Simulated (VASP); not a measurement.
# CoOs (P-6m2) in VASP: notebook, part 2 of 2

VASP 6.6.1.

### 6 Single point, PBEsol (9.41 Å³/atom)

This run uses another cell than the first one, of 9.41 Å³/atom.

INCAR reads:

```
SYSTEM = CoOs
  PREC = Accurate
  ENCUT = 690
  EDIFF = 1E-6
  ISMEAR = -1
  SIGMA = 0.1
  LREAL = .False.
  LASPH = .True.
  NELM = 120
  ALGO = Normal
  ISIF = 2
  LWAVE = .False.
  LCHARG = .True.
  GGA = PS
  LELF = .True.
  LVHAR = .True.
  NBANDS = 24
  GGA_COMPAT = .False.
```

KPOINTS reads:

```
regular mesh
0
Gamma
  14 14 8
  0 0 0
```

POSCAR reads:

```
CoOs
1.0
    2.4161783581      0.0000000000      0.0000000000
   -1.2080891790      2.0924718382      0.0000000000
    0.0000000000      0.0000000000      3.7234429711
Co Os
1 1
Direct
    0.6666666667      0.3333333333      0.5000000000
    0.3333333333      0.6666666667      0.0000000000
```

Potentials or basis: VASP PAW PBE potentials, release 64 (Co_sv, Os_sv_GW).

Command:

```
> cat potpaw_PBE.64/Co_sv/POTCAR potpaw_PBE.64/Os_sv_GW/POTCAR > POTCAR
> mpirun -np 1 vasp_std > vasp.out
```

OUTCAR:

```text
SYSTEM = CoOs
   PREC = Accurate
   ENCUT = 690
   EDIFF = 1E-6
   ISMEAR = -1
   LREAL = .False.
   LASPH = .True.
   NELM = 120
   ISIF = 2
   GGA = PS

 ion  position               nearest neighbor table
   1  0.667  0.333  0.500-   2 2.33   2 2.33   2 2.33   2 2.33   2 2.33   2 2.33
   2  0.333  0.667  0.000-   1 2.33   1 2.33   1 2.33   1 2.33   1 2.33   1 2.33

  LATTYP: Found a hexagonal cell.
 ALAT       =     2.4161783581
 C/A-ratio  =     1.5410464044

  Lattice vectors:

 A1 = (   2.4161783581,   0.0000000000,   0.0000000000)
 A2 = (  -1.2080891790,   2.0924718382,   0.0000000000)
 A3 = (   0.0000000000,   0.0000000000,   3.7234429711)

Analysis of symmetry for initial positions (statically):
=====================================================================
 Subroutine PRICEL returns:
 Original cell was already a primitive cell.

 Routine SETGRP: Setting up the symmetry group for a
 hexagonal supercell.

 Subroutine GETGRP returns: Found 12 space group operations
 (whereof 12 operations were pure point group operations)
 out of a pool of 24 trial point group operations.

The static configuration has the point symmetry D_3h.

Analysis of symmetry for dynamics (positions and initial velocities):
=====================================================================
 Subroutine PRICEL returns:
 Original cell was already a primitive cell.

 Routine SETGRP: Setting up the symmetry group for a
 hexagonal supercell.

 Subroutine GETGRP returns: Found 12 space group operations
 (whereof 12 operations were pure point group operations)
 out of a pool of 24 trial point group operations.

The dynamic configuration has the point symmetry D_3h.

 Subroutine INISYM returns: Found 12 space group operations
 (whereof 12 operations are pure point group operations),
 and found     1 'primitive' translations

[... 101 lines left out ...]
   ISYM   =      2    0-nonsym 1-usesym 2-fastsym
   POTIM  = 0.5000    time-step for ionic-motion
   TEBEG  =    0.0;   TEEND  =   0.0 temperature during run
   PSTRESS=    0.0 pullay stress
   NELECT =      33.0000    total number of electrons
   NUPDOWN=      -1.0000    fix difference up-down
   EMIN   =  10.00;   EMAX   =-10.00  energy-range for DOS
   EFERMI =   0.00;   METHOD = LEGACY
   ISMEAR =    -1;   SIGMA  =   0.10  broadening in eV -4-tet -1-fermi 0-gaus
   EFERMI_NEDOS =   21; number of points for ismear=-14 and -15
   IALGO  =     38    algorithm
   IMIX   =      4    mixing-type and parameters
     AMIX     =   0.40;   BMIX     =  1.00
     AMIX_MAG =   1.60;   BMIX_MAG =  1.00
  volume/ion in A,a.u.               =       9.41        63.52
  Fermi-wavevector in a.u.,A,eV,Ry     =   1.973945  3.730215 53.014539  3.896459
  Thomas-Fermi vector in A             =   2.995859
   LORBIT       =      0    0 simple, 1 ext, 2 COOP (PROOUT), +10 PAW based schemes
   GGA     = PS    functional components
   LHFCALC =     F    Hartree Fock is set to
   AEXX    =    0.0000 exact exchange contribution
   IVDW    =     0    specifies the selected vdW correction
   LEPSILON=     F    determine dielectric tensor
   LRPA    =     F    only Hartree local field effects (RPA)
 non-spin polarized calculation
  energy-cutoff  :      690.00
  volume of cell :       18.82
 maximum number of plane-waves:       788
 NGX is ok and might be reduce to    24
   NGX = 11   NGY = 11   NGZ = 15

 number of electron      32.9999996 magnetization

 Free energy of the ion-electron system (eV)
  ---------------------------------------------------
  ext. energy  EPLUGINS =         0.00000000
  ---------------------------------------------------
  free energy    TOTEN  =       -18.74897576 eV

  energy without entropy =      -18.68797901  energy(sigma->0) =      -18.71847739

 E-fermi :  18.5049     XC(G=0): -16.2886

 val. band max:       18.5038510110   @ k =   0.4286   0.0714   0.1250
 cond. band min:      18.5145523913   @ k =   0.2857   0.2857   0.1250
 fundamental gap:      0.0107013803
 Fermi energy:        18.5048514491

 k-point     1 :       0.0000    0.0000    0.0000
  band No.  band energies     occupation
      1     -76.9041      2.00000
      2     -68.6700      2.00000
      3     -40.6673      2.00000
      4     -40.0477      2.00000
      5     -40.0477      2.00000
      6     -28.1992      2.00000
[... 637 lines left out ...]
     23      36.4415      0.00000
     24      37.0223      0.00000

 [... further k-points ...]
[... 5 lines left out ...]
  --------------------------------------------------------------------------------------
  -------------------------------------------------------------------------------------
  Total       19.3864191     19.3864191     18.6097144      0.0000000     -0.0000000      0.0000000
  in kB     1649.9654908   1649.9654908   1583.8606611      0.0000000     -0.0000000      0.0000000
  external PRESSURE =    1627.9305475 kB  Pullay stress =       0.0000000 kB

 VOLUME and BASIS-vectors are now :
 -----------------------------------------------------------------------------
  energy-cutoff  :      690.00
  volume of cell :       18.82
      direct lattice vectors                 reciprocal lattice vectors
     2.416178358  0.000000000  0.000000000     0.413876731  0.238951842  0.000000000
    -1.208089179  2.092471838  0.000000000     0.000000000  0.477903684  0.000000000
     0.000000000  0.000000000  3.723442971     0.000000000  0.000000000  0.268568636

 POSITION                                       TOTAL-FORCE (eV/Angst)
 -----------------------------------------------------------------------------------
      1.20809      0.69749      1.86172         0.000000      0.000000      0.000000
     -0.00000      1.39498      0.00000        -0.000000      0.000000      0.000000
 -----------------------------------------------------------------------------------
    total drift:                                0.000000     -0.000000      0.000000

  FREE ENERGIE OF THE ION-ELECTRON SYSTEM (eV)
  ---------------------------------------------------
  free  energy   TOTEN  =       -18.7489757557 eV

  energy  without entropy=      -18.6879790150  energy(sigma->0) =      -18.71847739
```

OSZICAR:

```text
N       E                     dE             d eps       ncg     rms          rms(c)
DAV:   1     0.531569011420E+03    0.53157E+03   -0.23873E+04  7696   0.420E+03
DAV:   2     0.299217930454E+01   -0.52858E+03   -0.50342E+03  8608   0.100E+03
DAV:   3    -0.203147292656E+02   -0.23307E+02   -0.22912E+02  7904   0.198E+02
DAV:   4    -0.206569703943E+02   -0.34224E+00   -0.34182E+00  6920   0.210E+01
DAV:   5    -0.206725836764E+02   -0.15613E-01   -0.15613E-01  8272   0.491E+00    0.110E+02
DAV:   6    -0.188967811999E+02    0.17758E+01   -0.38096E+00  8392   0.415E+01    0.594E+01
DAV:   7    -0.210422375312E+02   -0.21455E+01   -0.55837E+00  8664   0.513E+01    0.251E+01
DAV:   8    -0.188295929657E+02    0.22126E+01   -0.43727E+00  8160   0.540E+01    0.899E+00
DAV:   9    -0.187496249520E+02    0.79968E-01   -0.34640E-01  7160   0.151E+01    0.141E+00
DAV:  10    -0.187494757156E+02    0.14924E-03   -0.10638E-02  8728   0.141E+00    0.956E-01
DAV:  11    -0.187489958095E+02    0.47991E-03   -0.10615E-03  8024   0.657E-01    0.381E-01
DAV:  12    -0.187489793740E+02    0.16435E-04   -0.66002E-05  7056   0.111E-01    0.811E-02
DAV:  13    -0.187489753927E+02    0.39813E-05   -0.76409E-06  7736   0.565E-02    0.284E-02
DAV:  14    -0.187489757557E+02   -0.36296E-06   -0.42600E-07  4008   0.960E-03
   1 F= -.18748976E+02 E0= -.18718477E+02  d E =-.609967E-01
```

stdout:

```text
POSCAR found type information on POSCAR CoOs
 POSCAR found :  2 types and       2 ions
 scaLAPACK will be used
 -----------------------------------------------------------------------------
|                                                                             |
|                                                                             |
|     You enforced a specific xc type in the INCAR file but a different       |
|     I HOPE YOU KNOW WHAT YOU ARE DOING!                                     |
|                                                                             |
 -----------------------------------------------------------------------------

 LDA part: xc-table for (Slater+PW92), standard interpolation
 POSCAR, INCAR and KPOINTS ok, starting setup
 FFT: planning ... GRIDC
 FFT: planning ... GRID_SOFT
 FFT: planning ... GRID
 WAVECAR not read
 entering main loop
```

Wall time 53 s (1 thread of Intel Xeon Platinum 8488C (Sapphire Rapids), shared host); peak memory 0.22 GiB.

What came out:

* Free energy: -18.7490 eV
* Pressure: 162.8 GPa
* Band gap on the k mesh: zero (an odd number of electrons rules out a gap without spin polarisation)

Caveat: the stress differs along the axes, from 158 to 165 GPa; the PAW data sets were made with another functional, which shifts forces and pressure a little; spin-orbit coupling is left out, which moves the levels of the heavy elements; the run has no spin polarisation. Spin polarisation is off, so any magnetic state and its effect on volume and gap are missing.

### 7 Summary

```tsv
cell	gap on the mesh (eV)	pressure (GPa)
a = 2.326, b = 2.326, c = 3.584 Å, angles 90.0, 90.0, 120.0°, 2 atoms	none	306.2
a = 2.480, b = 2.480, c = 3.821 Å, angles 90.0, 90.0, 120.0°, 2 atoms	none	94.5
a = 2.540, b = 2.540, c = 3.915 Å, angles 90.0, 90.0, 120.0°, 2 atoms	none	46.9
a = 2.598, b = 2.598, c = 4.004 Å, angles 90.0, 90.0, 120.0°, 2 atoms	none	14.3
a = 2.416, b = 2.416, c = 3.723 Å, angles 90.0, 90.0, 120.0°, 2 atoms	none	162.8
```

Alike in all rows: task single point; level PBEsol; potentials or basis VASP PAW PBE potentials, release 64 (Co_sv, Os_sv_GW); no spin polarisation; k mesh 14 × 14 × 8; cutoff (eV) 690; smearing fermi-dirac 0.1 eV.

Caveats: the PAW data sets were made with another functional, which shifts forces and pressure a little; spin-orbit coupling is left out, which moves the levels of the heavy elements; the run has no spin polarisation; the cell stands under pressure (at least some runs); the stress differs along the axes, from 298 to 310 GPa (at least some runs); the stress differs along the axes, from 158 to 165 GPa (at least some runs).

Total energies depend on the potentials used, so only differences within one code and one set of settings carry meaning.
